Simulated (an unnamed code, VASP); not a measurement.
## CdBr: VASP beside the unnamed code

Aim: how closely do two programs agree when they are given the same cell, functional and k mesh? The cell is invented: other elements were put on sites of a known structure type. It may not be a known or stable phase. The cell comes out of the VASP series on this material, whose earlier steps may have relaxed, scaled or displaced it; both programs get it as it stands.

Calculated with the unnamed code; plane waves, with VASP 6.6.1 beside it; relaxation of cell and atoms at PBE.

## Step 1: The structure

The structure is cubic, space group Fm-3m (No. 225). Conventional cell: a = 6.200 Å, b = 6.200 Å, c = 6.200 Å, α = 90.00°, β = 90.00°, γ = 90.00°. Nearest to Cd lie 6 Br at 3.10 Å. Br has 6 Cd at 3.10 Å nearest. Farther neighbours and most contacts between anions are not listed.

Coordinates:

```cif
data_structure
_symmetry_space_group_name_H-M 'Fm-3m'
_symmetry_Int_Tables_number 225
_cell_length_a 6.2005
_cell_length_b 6.2005
_cell_length_c 6.2005
_cell_angle_alpha 90.000
_cell_angle_beta 90.000
_cell_angle_gamma 90.000
_cell_volume 238.38
loop_
_atom_site_label
_atom_site_type_symbol
_atom_site_symmetry_multiplicity
_atom_site_Wyckoff_symbol
_atom_site_fract_x
_atom_site_fract_y
_atom_site_fract_z
_atom_site_occupancy
Cd1 Cd 4 a 0.00000 0.00000 0.00000 1
Br1 Br 4 b 0.50000 0.00000 0.00000 1
```

## Step 2: VASP: relaxation of cell and atoms, PBE

The relaxed volume is the usual yardstick between codes: its relative difference is about their pressure difference at one cell divided by the bulk modulus.

Lines of VASP's logs that name or quote its potential files are left out.

INCAR reads:

```
SYSTEM = CdBr
PREC = Accurate
ENCUT = 400
EDIFF = 1E-06
NELM = 100
ISMEAR = -1
SIGMA = 0.05
LREAL = .FALSE.
ALGO = Normal
GGA = PE
LORBIT = 11
LWAVE = .FALSE.
LCHARG = .FALSE.
IBRION = 2
NSW = 60
ISIF = 3
EDIFFG = -0.01
```

POSCAR reads:

```
CdBr
1.0
    0.0000000000      3.1002253643      3.1002253643
    3.1002253643      0.0000000000      3.1002253643
    3.1002253643      3.1002253643      0.0000000000
Cd Br
1 1
Direct
    0.0000000000      0.0000000000      0.0000000000
    0.5000000000      0.5000000000      0.5000000000
```

KPOINTS reads:

```
Automatic mesh
0
Gamma
8 8 8
0 0 0
```

PAW data sets: Cd and Br (PBE family, release 64).

The run is started by

```console
mpirun -np 1 vasp_std
```

Numbers of over 12 decimals in the logs are rounded to 6 here.

Log:

```text
[banner, memory and clock lines left out]
running    1 mpi-ranks, on    1 nodes
 distrk:  each k-point on    1 cores,    1 groups
 distr:  one band on    1 cores,    1 groups

 POSCAR found type information on POSCAR CdBr
 POSCAR found :  2 types and       2 ions
 LDA part: xc-table for (Slater+PW92), standard interpolation
 POSCAR, INCAR and KPOINTS ok, starting setup
 FFT: planning ... GRIDC
 FFT: planning ... GRID_SOFT
 FFT: planning ... GRID
 WAVECAR not read
 entering main loop
       N       E                     dE             d eps       ncg     rms          rms(c)
DAV:   1     0.106474648855E+03    0.10647E+03   -0.80342E+03   762   0.102E+03
DAV:   2     0.186800169853E+01   -0.10461E+03   -0.10088E+03   902   0.279E+02
DAV:   3    -0.320207169591E+01   -0.50701E+01   -0.50588E+01   814   0.625E+01
DAV:   4    -0.322770471732E+01   -0.25633E-01   -0.25629E-01   859   0.454E+00
DAV:   5    -0.322784569403E+01   -0.14098E-03   -0.14098E-03   819   0.319E-01    0.629E+00
DAV:   6    -0.306627737947E+01    0.16157E+00   -0.28253E-01   824   0.563E+00    0.349E+00
DAV:   7    -0.305484192609E+01    0.11435E-01   -0.77546E-02   774   0.204E+00    0.112E+00
DAV:   8    -0.305490801727E+01   -0.66091E-04   -0.70609E-03   814   0.110E+00    0.204E-01
DAV:   9    -0.305503359490E+01   -0.12558E-03   -0.94601E-04   859   0.362E-01    0.361E-02
DAV:  10    -0.305504459115E+01   -0.10996E-04   -0.64176E-05   789   0.116E-01    0.316E-02
DAV:  11    -0.305505592037E+01   -0.11329E-04   -0.26466E-05   764   0.580E-02    0.113E-02
DAV:  12    -0.305505603127E+01   -0.11091E-06   -0.12767E-06   595   0.144E-02
   1 F= -.30550560E+01 E0= -.30516950E+01  d E =-.305506E+01
 curvature:   0.00 expect dE= 0.000E+00 dE for cont linesearch  0.000E+00
 trial: gam= 0.00000 g(F)=  0.234E-60 g(S)=  0.490E-05 ort = 0.000E+00 (trialstep = 0.100E+01)
 search vector abs. value=  0.490E-05
 reached required accuracy - stopping structural energy minimisation
```

Parts of OUTCAR (step 2):

```text
ion  position               nearest neighbor table
   1  0.000  0.000  0.000-   2 3.10   2 3.10   2 3.10   2 3.10   2 3.10   2 3.10
   2  0.500  0.500  0.500-   1 3.10   1 3.10   1 3.10   1 3.10   1 3.10   1 3.10

  LATTYP: Found a face centered cubic cell.
 ALAT       =     6.2004507286

 Subroutine GETGRP returns: Found 48 space group operations
 (whereof 48 operations were pure point group operations)

The static configuration has the point symmetry O_h .

 Found     29 irreducible k-points:

   k-points           NKPTS =     29   k-points in BZ     NKDIM =     29   number of bands    NBANDS=     13

   dimension x,y,z NGX =    30 NGY =   30 NGZ =   30
   dimension x,y,z NGXF=    60 NGYF=   60 NGZF=   60

   ENCUT  =  400.0 eV  29.40 Ry    5.42 a.u.   7.15  7.15  7.15*2*pi/ulx,y,z

   NELECT =      19.0000    total number of electrons

 k-points in reciprocal lattice and weights: Automatic mesh
   0.00000000  0.00000000  0.00000000       0.002
   0.12500000  0.00000000  0.00000000       0.016
   0.25000000  0.00000000  0.00000000       0.016
   0.37500000  0.00000000  0.00000000       0.016
   0.50000000  0.00000000  0.00000000       0.008
   0.12500000  0.12500000  0.00000000       0.012
   0.25000000  0.12500000  0.00000000       0.047
   0.37500000  0.12500000  0.00000000       0.047
   0.50000000  0.12500000  0.00000000       0.047
[...]
-0.37500000  0.50000000  0.12500000       0.023
  -0.25000000  0.50000000  0.25000000       0.012

 average (electrostatic) potential at core
       1 -39.9113       2 -64.8301

 E-fermi :   1.9777

 k-point     1 :       0.0000    0.0000    0.0000
  band No.  band energies     occupation
    ...
      6      -6.5423      2.00000
      7      -1.4861      2.00000
      8      -1.4861      2.00000
      9      -1.4861      2.00000
     10      -0.5913      2.00000
     11       9.0290      0.00000
     12       9.0290      0.00000
     13       9.0290      0.00000

 k-point     2 :       0.1250    0.0000    0.0000
  band No.  band energies     occupation
    ...
      6      -6.5324      2.00000
      7      -2.2543      2.00000
      8      -1.4457      2.00000
      9      -1.4457      2.00000
     10       0.2999      2.00000
     11       7.5168      0.00000
     12       8.1278      0.00000
     13       8.1278      0.00000

 k-point     3 :       0.2500    0.0000    0.0000
  band No.  band energies     occupation
    ...
      6      -6.5075      2.00000
      7      -3.1131      2.00000
      8      -1.3454      2.00000
      9      -1.3454      2.00000
     10       1.5087      1.99983
     11       5.9368      0.00000
     12       6.9868      0.00000
     13       6.9868      0.00000

  Total        0.0082259      0.0082259      0.0082259      0.0000000      0.0000000      0.0000000
  in kB        0.2211481      0.2211481      0.2211481      0.0000000      0.0000000      0.0000000
  external PRESSURE =       0.2211481 kB  Pullay stress =       0.0000000 kB

  energy-cutoff  :      400.00
  volume of cell :       59.59
      direct lattice vectors                 reciprocal lattice vectors
     0.000000000  3.100225364  3.100225364    -0.161278598  0.161278598  0.161278598
     3.100225364  0.000000000  3.100225364     0.161278598 -0.161278598  0.161278598
     3.100225364  3.100225364  0.000000000     0.161278598  0.161278598 -0.161278598

 POSITION                                       TOTAL-FORCE (eV/Angst)
 -----------------------------------------------------------------------------------
      0.00000      0.00000      0.00000        -0.000000     -0.000000     -0.000000
      3.10023      3.10023      3.10023         0.000000      0.000000      0.000000
 -----------------------------------------------------------------------------------
    total drift:                               -0.000000      0.000000      0.000000

  FREE ENERGIE OF THE ION-ELECTRON SYSTEM (eV)
  ---------------------------------------------------
  free  energy   TOTEN  =        -3.0550560313 eV

  energy  without entropy=       -3.0483339459  energy(sigma->0) =       -3.05169499

 reached required accuracy - stopping structural energy minimisation

 total charge
# of ion       s       p       d       tot
------------------------------------------
    1        0.566   0.105   9.545  10.216
    2        1.630   3.160   0.019   4.808
--------------------------------------------------
tot          2.196   3.265   9.564  15.024

[... 3 further parts left out ...]
```

CONTCAR:

```
CdBr
   1.00000000000000
     0.0000000000000000    3.1002253643000000    3.1002253643000000
     3.1002253643000000    0.0000000000000000    3.1002253643000000
     3.1002253643000000    3.1002253643000000    0.0000000000000000
  Cd              Br
     1     1
Direct
     0.0000000000000000    0.0000000000000000    0.0000000000000000
     0.5000000000000000    0.5000000000000000    0.5000000000000000
```

## Step 3: unnamed code: relaxation of cell and atoms, PBE

The unnamed code runs on its default PAW (the set named soft_2) files.

The same cell, functional, mesh and smearing now go to the unnamed code, which takes its cutoff from its data sets.

input.yaml reads:

```yaml
crystal:
  lattice:
    - [0.0, 3.1002253643, 3.1002253643]
    - [3.1002253643, 0.0, 3.1002253643]
    - [3.1002253643, 3.1002253643, 0.0]
  atoms:
    - { symbol: Cd, position: [0.0, 0.0, 0.0] }
    - { symbol: Br, position: [0.5, 0.5, 0.5] }
hamiltonian:
  xc: pbe
  pseudopotentials: { kind: paw }
kpoints:
  mp_grid: { grid: [8, 8, 8] }
scf:
  occupations: { method: fermi_dirac, width: 0.05 }
relax:
  f_tol: 0.01
  max_steps: 60
  cell: { stress_tol: 0.05 }
output:
  forces: true
  stress: true
```

The run is started by

```console
dft run input.yaml --threads 4 --pin off --max-ram 9216MiB --backend cpu --events-out ev --progress --plain --runs-dir out
```

Log:

```text
Engine: dft, aarch64-unknown-linux-gnu
Pseudopotentials: kind: paw
Pseudopotential: Cd, paw, valence charge 20, recommended cutoff 420 eV (normal), Cd.paw
Pseudopotential: Br, paw, valence charge 7, recommended cutoff 420 eV (normal), Br.paw
Functional definition: PBE
  parameter kappa = 0.804
  parameter beta = 0.066725
  exchange = pbe_x(kappa = kappa, mu = beta*pi^2/3)
  correlation = pbe_c(beta = beta)
Crystal: 2 atoms, lattice volume = 59.595 Å³
Basis set: ecut = 420 eV, 1211 PW (Γ), exchange–correlation on 60×60×60 points (8 copies of the dense FFT grid, shifted against one another)
Bands: 18, of which v1, the nominal top of the filled ones, is band 14 counted from 1 (13 counted from 0)
Symmetry: 48 space group operations
Space group: Fm-3m (ITA 225), of the structure as read, at distance tolerance 3.9e-5 Å
k-points: 29 of 512
Non-local potential: Cd, projectors of the file, l = 0: 3, l = 1: 2, l = 2: 2, l = 3: 1
Non-local potential: Br, projectors of the file, l = 0: 2, l = 1: 2, l = 2: 2
PAW form: soft (Blöchl's): semilocal exchange-correlation on the pseudo side does not see the compensation charge
PAW one-centre angular grid: Cd, 590 points (default); XC on 64 Gauss nodes
PAW one-centre angular grid: Br, 110 points (default); XC on 64 Gauss nodes
Initial density: superposition of atomic densities (neutral atoms: chi_scale 0, normalization atom), corrected by the library's trained network
Initial wavefunctions: pseudopotential atomic-orbital guess
Functional: x = pbe(κ = 0.804, μ = 0.219515), c = pbe(β = 0.066725)
SCF iter   1: F=—  HF=-11038.300235 eV  |F-HF|=—  |Δ(HF+E_count)|=         —  Δρ=1.53e-3  dr2=1.90e-3  ethr=1.77e-3  ⟨swp⟩=6.0  Hψ=2514  notcnv=0
preconditioner: auto → Kerker (q_TF=auto, 2.391 Å⁻¹)  [metal: Δε(μ)=0.067 eV  Ē_g=12.204 eV  σ=0.050 eV  W_gap=0.30  n_scr=14 (ndim 8)  ℏωp=21.0 eV  f_vac=0.055  D(μ)=0.82/eV (n_scr^D=0)]
SCF iter   2: F=—  HF=-11038.300555 eV  |F-HF|=—  |Δ(HF+E_count)|=   3.20e-4  Δρ=6.97e-4  dr2=4.97e-4  ethr=7.04e-6  ⟨swp⟩=3.2  Hψ=1300  notcnv=0
SCF iter   3: F=—  HF=-11038.300494 eV  |F-HF|=—  |Δ(HF+E_count)|=   6.03e-5  Δρ=2.59e-4  dr2=7.56e-5  ethr=1.84e-6  ⟨swp⟩=2.4  Hψ=696  notcnv=0
SCF iter   4: F=—  HF=-11038.300491 eV  |F-HF|=—  |Δ(HF+E_count)|=   3.48e-6  Δρ=6.79e-5  dr2=1.99e-6  ethr=2.80e-7  ⟨swp⟩=2.0  Hψ=736  notcnv=0
SCF iter   5: F=—  HF=-11038.300492 eV  |F-HF|=—  |Δ(HF+E_count)|=   1.30e-6  Δρ=1.28e-5  dr2=1.51e-7  ethr=7.36e-9  ⟨swp⟩=2.3  Hψ=848  notcnv=0
SCF iter   6: F=-11038.300492 eV  HF=-11038.300492 eV  |F-HF|=2.25e-8  |Δ(HF+E_count)|=   1.18e-7  Δρ=4.73e-6  dr2=1.40e-8  ethr=3.70e-10  ⟨swp⟩=5.0  Hψ=1867  notcnv=0
SCF 1 converged in 6 iterations: F = -11038.300492 eV  dr2 = 1.40e-8
  greatest PAW one-centre occupation: 1.000 electrons in one spin orbital (limit 2), on the Cd atom at site 0 (counted from 0), in its partial waves of l = 0
relax step   1: F+E_penalty+E_count = -11038.30049218 eV  Δ(F+E_penalty+E_count) = +0.000e0 eV  max|allowed force component| = 1.545e-30 eV/Å  Δτ_max = 0.0000 Å  P = +0.304 GPa  Ω = 59.595 Å³  (6 SCF iters, dr2 threshold 1.00e-7 eV, accepted)
[...]
relax step   2: F+E_penalty+E_count = -11038.30100199 eV  Δ(F+E_penalty+E_count) = -5.098e-4 eV  max|allowed force component| = 1.249e-30 eV/Å  Δτ_max = 0.0000 Å  P = +0.072 GPa  Ω = 60.115 Å³  energy of the carried Pulay correction = -9.672e-5 eV  (5 SCF iters, dr2 threshold 2.00e-7 eV, accepted)
[...]
relax step   3: F+E_penalty+E_count = -11038.30100951 eV  Δ(F+E_penalty+E_count) = -7.523e-6 eV  max|allowed force component| = 8.875e-31 eV/Å  Δτ_max = 0.0000 Å  P = +0.002 GPa  Ω = 60.278 Å³  energy of the carried Pulay correction = -1.267e-4 eV  (5 SCF iters, dr2 threshold 1.28e-8 eV, accepted)
[...]
relax step   4: F+E_penalty+E_count = -11038.30113100 eV  Δ(F+E_penalty+E_count) = -1.215e-4 eV  max|allowed force component| = 5.916e-31 eV/Å  Δτ_max = 0.0000 Å  P = +0.001 GPa  Ω = 60.278 Å³  stress off target by 9.82e-4 GPa  SCF on the basis re-selected at this cell (its energy is not comparable with the rows above)  (5 SCF iters)
basis re-selected at this cell: Δ(F+E_penalty+E_count) = -1.215e-4 eV, ΔP = -0.001 GPa vs the last step (what re-selecting the basis moved, of the pressure what is left beyond the Pulay correction that the steps carried, after the strain that the cell walked since its last selection, with what the two solves' SCF thresholds leave and, on support functions, any second-order correction that the steps lacked; it is no m [...]
SCF converged after 5 iterations
Free energy (F): -11038.301131 eV
Harris-Foulkes:  -11038.301131 eV  (|F-HF|=3.27e-11)
Internal energy: -11038.294083 eV  (E = F + TS)
E sigma→0 (E₀):  -11038.297607 eV
Entropy (-TS):   -0.007048 eV (-3.524 meV/atom)
Fermi energy:    7.142456 eV
--- Per-component energies (eV) ---
  E_band       = -536.509936
  E_kinetic    = 637.300889
  E_local      = -4148.129276  (includes V_loc(G=0)·N_el)
  E_nonlocal   = 103.584737
  E_hartree    = 1873.654619
  E_xc         = -439.505455
  E_vxc        = -322.898439  (∫ρ·V_xc dr)
  E_paw        = -6330.898395  (= ΣΔE_a)
  E_vpaw       = -553.677113  (= ΣTr[D̂ρ^β])
  E_aug_tail   = 0.000014  (compensation charges beyond the density's cutoff)
  E_ewald      = -2734.301217
  E_smearing   = -0.007048  (= −TS)
  E_closure    = -0.000000  (closes the sum)
  Σ components = -11038.301131   (vs F -11038.301131, Δ=0.00e0)
--- Forces (eV/Å), atoms counted from 1 ---
  atom   1  Cd    -0.00000000     0.00000000    -0.00000000
  atom   2  Br     0.00000000    -0.00000000    -0.00000000
  max |Σ_I F_I| component: 1.35e-30 eV/Å
--- Stress (GPa, compression-positive) ---
        0.000982      -0.000000       0.000000
        0.000000       0.000982      -0.000000
       -0.000000      -0.000000       0.000982
  P = ⅓ Tr σ = 0.0010 GPa (0.010 kbar)
--- Relaxed structure (3 steps of the walk, 3 accepted, 1 SCFs on fresh bases) ---
  F+E_penalty+E_count = -11038.30113100 eV   max|allowed force component| = 5.916e-31 eV/Å   (the final SCF, on the basis selected at the relaxed cell)
  cell:  # Å, volume = 60.2780 Å³
    - [0, 3.112024, 3.112024]
    - [3.112024, 0, 3.112024]
    - [3.112024, 3.112024, 0]
  atoms:
    - { symbol: Cd, position: [0, 0, 0] }
    - { symbol: Br, position: [0.5, 0.5, 0.5] }
```

Elapsed: 1.6 s, on 4 threads of Arm Neoverse V2, shared host; peak memory 0.33 GiB.

## Step 4: Comparison

Known differences besides the PAW data sets themselves: both relaxations stop at a tolerance, which leaves soft axes loose, and VASP keeps its plane-wave basis; the data sets hold 27 valence electrons in the unnamed code (default PAW (the set named soft_2) files) and 19 in VASP; the cutoff is 420 eV in the unnamed code and 400 eV in VASP; VASP leaves aspherical gradient terms in its spheres out (LASPH is not set), the unnamed code keeps them; the unnamed code adds a Pulay correction to the stress that steers its cell, VASP none. Total energies have different zeros and are not compared.

Both answers:

| quantity | unnamed code | VASP | difference |
| --- | --- | --- | --- |
| volume (Å³) | 60.28 | 59.59 | +1.15 % |
| edge a after relaxation, in the typed setting (Å) | 4.401 | 4.384 | +0.38 % |

The walks stopped with 0.00 GPa left in the unnamed code and 0.02 GPa in VASP; each walk ends within a tolerance, so the volume difference is uncertain by about these residues over the bulk modulus, most in soft cells.

## Step 5: Summary of results

```yaml
difference_in_volume_relaxation_of_cell_and_atoms_pbe: 1.1 %
```

The difference in volume is 1.1 % (relaxation of cell and atoms, PBE), at about the 1.2 % picked in this series as the mark of a large difference, as far as the stopping tolerances let one tell. Differences of this kind measure data sets and numerical settings, not the functional's error against experiment.

[Lines on the potential files, build, host, timing and source positions are cut from VASP's logs without a mark.]

[Logs are printed without paths, hosts, clocks, repeated set-up lines and the standing remarks that a program may print on its own settings, such as how far it seeks lower states.]

[Hosts, paths, dates, database ids (printed as entryN), source tags and the programs' standing remarks are cut or masked in the printed files.]
